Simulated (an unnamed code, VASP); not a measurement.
# TiBr2 in two plane-wave programs, part 2 of 2

One calculation is typed for both programs; each brings its own data sets. How far apart do they land? The cell is taken from a series of runs on this material, whose earlier steps may have relaxed, scaled, displaced or heated it; both programs get it as it stands.

VASP 6.6.1 and the unnamed code.

So far: Starting point; the unnamed code: single point, r2SCANh with an exact-exchange share of 0.1.

**3. VASP: single point, r2SCANh with an exact-exchange share of 0.1**

Level of this step: r2SCANh, spin-polarised from an antiferromagnetic start; plane waves and PAW (Ti_sv, Br) (VASP).

The same cell, functional, mesh and smearing now go to VASP, with its own data sets.

Lines of VASP's logs that name or quote its potential files are left out.

The run reads the wave functions of an earlier VASP run, which isn't shown here.

Input file INCAR:

```
SYSTEM = TiBr2
PREC = Accurate
ENCUT = 400
EDIFF = 1E-06
NELM = 100
ISMEAR = -1
SIGMA = 0.05
LREAL = .FALSE.
ALGO = Normal
LHFCALC = .TRUE.
AEXX = 0.1
METAGGA = R2SCAN
LASPH = .TRUE.
NBANDS = 35
ISPIN = 2
MAGMOM = 1.51 -1.51 0 -0 0 -0
LMAXMIX = 4
PRECFOCK = Fast
LORBIT = 11
LWAVE = .FALSE.
LCHARG = .FALSE.
KPAR = 8
NCORE = 2
ISIF = 2
```

Input file POSCAR:

```
TiBr2
1.0
   -3.6290000000      0.0000000000      0.0000000000
    0.0000000000      6.2856123800      0.0000000000
    1.8145000000     -3.1428061900     -6.4920000000
Ti Br
2 4
Direct
    0.0000000000      0.0000000000      0.0000000000
    0.5000000000      0.5000000000      0.0000000000
    0.8750000000      0.2083333340      0.7500000000
    0.3750000000      0.7083333330      0.7500000000
    0.1250000000      0.7916666660      0.2500000000
    0.6250000000      0.2916666670      0.2500000000
```

Input file KPOINTS:

```
Automatic mesh
0
Gamma
5 3 5
0 0 0
```

The projector-augmented-wave data sets are Ti_sv and Br (PBE family, release 64).

The run is started by

```sh
$ mpirun -np 16 vasp_std
```

Numbers of over 12 decimals in the logs are rounded to 6 here.

What it wrote:

```text
[banner, memory and clock lines left out]
running   16 mpi-ranks, on    1 nodes
 distrk:  each k-point on    2 cores,    8 groups
 distr:  one band on    2 cores,    1 groups

 POSCAR found type information on POSCAR TiBr
 POSCAR found :  2 types and       6 ions
|                                                                             |
|               ----> ADVICE to this user running VASP <----                  |
|                                                                             |
|     You enforced a specific xc type in the INCAR file but a different       |
|     [... a line on the potential file left out ...]
|     I HOPE YOU KNOW WHAT YOU ARE DOING!                                     |
|                                                                             |

 LDA part: xc-table for (None), standard interpolation
|                                                                             |
|           W    W    AA    RRRRR   N    N  II  N    N   GGGG   !!!           |
|           W    W   A  A   R    R  NN   N  II  NN   N  G    G  !!!           |
|           W    W  A    A  R    R  N N  N  II  N N  N  G       !!!           |
|           W WW W  AAAAAA  RRRRR   N  N N  II  N  N N  G  GGG   !            |
|           WW  WW  A    A  R   R   N   NN  II  N   NN  G    G                |
|           W    W  A    A  R    R  N    N  II  N    N   GGGG   !!!           |
|                                                                             |
|     Your reciprocal lattice and k-lattice belong to different lattice       |
|     classes:                                                                |
|                                                                             |
|        The reciprocal lattice is face-centered orthorhombic,                |
|        whereas your k-lattice is base-centered monoclinic.                  |
|                                                                             |
|     Results are often still useful ...                                      |
|                                                                             |

 found WAVECAR, reading the header
 POSCAR, INCAR and KPOINTS ok, starting setup
 FFT: planning ... GRIDC
 FFT: planning ... GRID_SOFT
 FFT: planning ... GRID
 reading WAVECAR
 the WAVECAR file was read successfully
 initial charge from wavefunction
 entering main loop
       N       E                     dE             d eps       ncg     rms          rms(c)
DAV:   1    -0.853236366973E+02   -0.85324E+02   -0.18536E+00  4075   0.898E+00    0.195E+00
DAV:   2    -0.854745284474E+02   -0.15089E+00   -0.91875E-01  4023   0.407E+00    0.219E+00
DAV:   3    -0.857743943712E+02   -0.29987E+00   -0.12355E+00  3975   0.282E+00    0.206E+00
DAV:   4    -0.859162739973E+02   -0.14188E+00   -0.71593E-01  4188   0.256E+00    0.159E+00
DAV:   5    -0.859681916726E+02   -0.51918E-01   -0.20529E-01  4781   0.146E+00    0.112E+00
DAV:   6    -0.859896762828E+02   -0.21485E-01   -0.66191E-02  4312   0.708E-01    0.788E-01
DAV:   7    -0.860001479643E+02   -0.10472E-01   -0.25796E-02  4384   0.426E-01    0.563E-01
DAV:   8    -0.860048607602E+02   -0.47128E-02   -0.10651E-02  4024   0.282E-01    0.402E-01
DAV:   9    -0.860069431248E+02   -0.20824E-02   -0.45251E-03  4056   0.196E-01    0.285E-01
DAV:  10    -0.860078767602E+02   -0.93364E-03   -0.21223E-03  4336   0.138E-01    0.201E-01
DAV:  11    -0.860083372230E+02   -0.46046E-03   -0.11075E-03  4250   0.100E-01    0.142E-01
DAV:  12    -0.860085798259E+02   -0.24260E-03   -0.63617E-04  4424   0.742E-02    0.102E-01
DAV:  13    -0.860087146994E+02   -0.13487E-03   -0.38628E-04  4370   0.546E-02    0.750E-02
DAV:  14    -0.860087937624E+02   -0.79063E-04   -0.24223E-04  4330   0.413E-02    0.566E-02
[...]
DAV:  18    -0.860089037185E+02   -0.12708E-04   -0.46583E-05  3094   0.172E-02    0.225E-02
DAV:  19    -0.860089121766E+02   -0.84581E-05   -0.31713E-05  3114   0.142E-02    0.183E-02
DAV:  20    -0.860089179001E+02   -0.57235E-05   -0.21505E-05  2628   0.117E-02    0.151E-02
DAV:  21    -0.860089217060E+02   -0.38059E-05   -0.14717E-05  2544   0.103E-02    0.124E-02
DAV:  22    -0.860089243550E+02   -0.26490E-05   -0.10266E-05  2371   0.848E-03    0.102E-02
DAV:  23    -0.860089262899E+02   -0.19349E-05   -0.69551E-06  2235   0.704E-03    0.843E-03
DAV:  24    -0.860089274731E+02   -0.11832E-05   -0.47563E-06  2039   0.596E-03    0.695E-03
DAV:  25    -0.860089282956E+02   -0.82245E-06   -0.32969E-06  1931   0.503E-03
   1 F= -.86008928E+02 E0= -.86008928E+02  d E =-.411959E-07  mag=     0.0000
```

From OUTCAR (step 3):

```text
ion  position               nearest neighbor table
   1  0.000  0.000  0.000-   6 2.65   4 2.65   6 2.65   4 2.65   3 2.65   5 2.65
   2  0.500  0.500  0.000-   4 2.65   6 2.65   5 2.65   5 2.65   3 2.65   3 2.65
   3  0.875  0.208  0.750-   2 2.65   2 2.65   1 2.65
   4  0.375  0.708  0.750-   2 2.65   1 2.65   1 2.65
   5  0.125  0.792  0.250-   2 2.65   2 2.65   1 2.65
   6  0.625  0.292  0.250-   2 2.65   1 2.65   1 2.65

  LATTYP: Found a body centered orthorhombic cell.
 ALAT       =     3.6290000000
 B/A-ratio  =     1.7320508074
 C/A-ratio  =     3.5778451364

 Subroutine GETGRP returns: Found  4 space group operations
 (whereof  4 operations were pure point group operations)

The static configuration has the point symmetry C_2h.

 Found     24 irreducible k-points:

   k-points           NKPTS =     24   k-points in BZ     NKDIM =     75   number of bands    NBANDS=     35

   dimension x,y,z NGX =    24 NGY =   42 NGZ =   50
   dimension x,y,z NGXF=    48 NGYF=   84 NGZF=  100

   ENCUT  =  400.0 eV  29.40 Ry    5.42 a.u.   5.92 10.25 12.13*2*pi/ulx,y,z

   NELECT =      52.0000    total number of electrons

 k-points in reciprocal lattice and weights: Automatic mesh
   0.00000000  0.00000000  0.00000000       0.013
   0.20000000  0.00000000  0.00000000       0.053
   0.40000000  0.00000000  0.00000000       0.053
   0.00000000  0.33333333  0.00000000       0.027
   0.20000000  0.33333333  0.00000000       0.053
   0.40000000  0.33333333  0.00000000       0.053
  -0.40000000  0.33333333 -0.00000000       0.053
  -0.20000000  0.33333333 -0.00000000       0.053
   0.00000000  0.00000000  0.20000000       0.027
[...]
0.20000000  0.33333333  0.40000000       0.053
   0.00000000 -0.33333333  0.40000000       0.027

  exchange ACFDT corr.  =         0.00000000  see jH, gK, PRB 81, 115126

 average (electrostatic) potential at core
       1 -77.4746       2 -77.4746       3 -64.9808       4 -64.9808       5 -64.9808
       6 -64.9808

 E-fermi :   4.8275

 spin component 1
 k-point     1 :       0.0000    0.0000    0.0000
  band No.  band energies     occupation
    ...
     22       0.6633      1.00000
     23       1.2266      1.00000
     24       1.2438      1.00000
     25       3.3155      1.00000
     26       3.8208      1.00000
     27       5.5568      0.00000
     28       6.2957      0.00000
     29       7.2788      0.00000
     30       7.5964      0.00000
     31       8.0035      0.00000
    ...

 k-point     2 :       0.2000    0.0000    0.0000
  band No.  band energies     occupation
    ...
     22       0.0854      1.00000
     23       0.5122      1.00000
     24       0.8189      1.00000
     25       3.7086      1.00000
     26       3.8307      1.00000
     27       5.7702      0.00000
     28       6.8173      0.00000
     29       7.3209      0.00000
     30       7.5836      0.00000
     31       7.8831      0.00000
    ...

 k-point     3 :       0.4000    0.0000    0.0000
  band No.  band energies     occupation
    ...
     22      -0.3695      1.00000
     23      -0.2322      1.00000
     24       0.1026      1.00000
     25       3.8359      1.00000
     26       3.9589      1.00000
     27       6.3550      0.00000
     28       7.0934      0.00000
     29       7.4443      0.00000
     30       7.4603      0.00000
     31       7.7893      0.00000
    ...

 k-point     4 :       0.0000    0.3333    0.0000
  band No.  band energies     occupation
    ...
     22       0.2982      1.00000
     23       0.4281      1.00000
     24       0.7922      1.00000
     25       3.3921      1.00000
     26       3.9518      1.00000
     27       5.7746      0.00000
     28       6.2885      0.00000
     29       7.3764      0.00000
     30       7.4450      0.00000
     31       7.6231      0.00000
    ...

 k-point     5 :       0.2000    0.3333    0.0000
  band No.  band energies     occupation
    ...
     22      -0.0367      1.00000
     23       0.3109      1.00000
     24       0.5809      1.00000
     25       3.6791      1.00000
     26       3.8737      1.00000
     27       5.8811      0.00000
     28       6.8891      0.00000
     29       7.0866      0.00000
     30       7.6261      0.00000
     31       7.7160      0.00000
    ...

 k-point     6 :       0.4000    0.3333    0.0000
  band No.  band energies     occupation
    ...
     22      -0.2065      1.00000
     23       0.0018      1.00000
     24       0.3096      1.00000
     25       3.4765      1.00000
     26       3.8601      1.00000
     27       6.2027      0.00000
     28       7.2557      0.00000
     29       7.4376      0.00000
     30       7.6641      0.00000
     31       7.8498      0.00000
    ...

  Total        4.3363752      4.2347497      0.3680268      0.0000000      0.4724903      0.0000000
  in kB       46.9163654     45.8168530      3.9817775      0.0000000      5.1119945      0.0000000
  external PRESSURE =      32.2383320 kB  Pullay stress =       0.0000000 kB

  energy-cutoff  :      400.00
  volume of cell :      148.09
      direct lattice vectors                 reciprocal lattice vectors
    -3.629000000  0.000000000  0.000000000    -0.275558005  0.000000000 -0.077017868
     0.000000000  6.285612380  0.000000000     0.000000000  0.159093488 -0.077017868
     1.814500000 -3.142806190 -6.492000000     0.000000000  0.000000000 -0.154035736

 POSITION                                       TOTAL-FORCE (eV/Angst)
 -----------------------------------------------------------------------------------
      0.00000      0.00000      0.00000        -0.000000     -0.000000      0.000000
     -1.81450      3.14281      0.00000         0.000000     -0.000000      0.000000
     -1.81450     -1.04760     -4.86900         0.000000      0.072291     -0.059408
      0.00000      2.09520     -4.86900         0.000000      0.072291     -0.059408
      0.00000      4.19041     -1.62300        -0.000000     -0.072291      0.059408
     -1.81450      1.04760     -1.62300        -0.000000     -0.072291      0.059408
 -----------------------------------------------------------------------------------
    total drift:                               -0.000031      0.000000     -0.000000

  FREE ENERGIE OF THE ION-ELECTRON SYSTEM (eV)
  ---------------------------------------------------
  free  energy   TOTEN  =       -86.0089282956 eV

  energy  without entropy=      -86.0089282544  energy(sigma->0) =      -86.00892827

 total charge
# of ion       s       p       d       tot
------------------------------------------
    1        2.108   6.065   1.998  10.171
    2        2.108   6.065   1.998  10.171
    3        1.604   3.340   0.026   4.970
    4        1.604   3.340   0.026   4.970
    5        1.604   3.340   0.026   4.970
    6        1.604   3.340   0.026   4.970
--------------------------------------------------
tot         10.631  25.490   4.101  40.222

 magnetization (x)
# of ion       s       p       d       tot
------------------------------------------
    1        0.014   0.011   1.533   1.559
    2       -0.014  -0.011  -1.533  -1.559
    3        0.000   0.007  -0.003   0.004
    4       -0.000  -0.007   0.003  -0.004
    5        0.000   0.007  -0.003   0.004
    6       -0.000  -0.007   0.003  -0.004
--------------------------------------------------
tot          0.000   0.000   0.000   0.000

[... 1 further part left out ...]
```

The magnetic state follows from one typed start and may not be the lowest.

**4. Comparison**

Known differences besides the potentials themselves: exact exchange at q = 0 is treated differently, which shows on coarse meshes; VASP keeps PBE cores, the unnamed code makes them for the functional; the cutoff is 500 eV in the unnamed code and 400 eV in VASP; VASP takes a coarser grid for exact exchange (PRECFOCK = Fast); site moments are counted in spheres of each program's own size; in our runs with r2SCAN, forces from VASP's data set Ti_sv part from the unnamed code's all-electron ones, so neither program is the reference here. Total energies have different zeros and are not compared.

The two programs side by side:

```tsv
quantity	unnamed code	VASP	difference
moment on Ti1 (μB)	1.51	1.56	-0.05
moment on Ti2 (μB)	-1.51	-1.56	+0.05
```

**5. Summary of results**

| Item | Value |
| --- | --- |
| difference in moment on Ti1 (single point, r2SCANh with an exact-exchange share of 0.1) | -0.048 μB |

**Reading.** The difference in moment on Ti1 is -0.048 μB (single point, r2SCANh with an exact-exchange share of 0.1). Such differences can come from data sets, numerical settings and the points named under the comparisons, not from the functional's error against experiment.

[Lines on the potential files, build, host, timing and source positions are cut from VASP's logs without a mark.]

[Logs are printed without paths, hosts, clocks, repeated set-up lines and the standing remarks that a program may print on its own settings, such as how far it seeks lower states.]

[Hosts, paths, dates, database ids (printed as entryN), source tags and the programs' standing remarks are cut or masked in the printed files.]

[VASP runs that did not converge can be left out without a line of their own.]
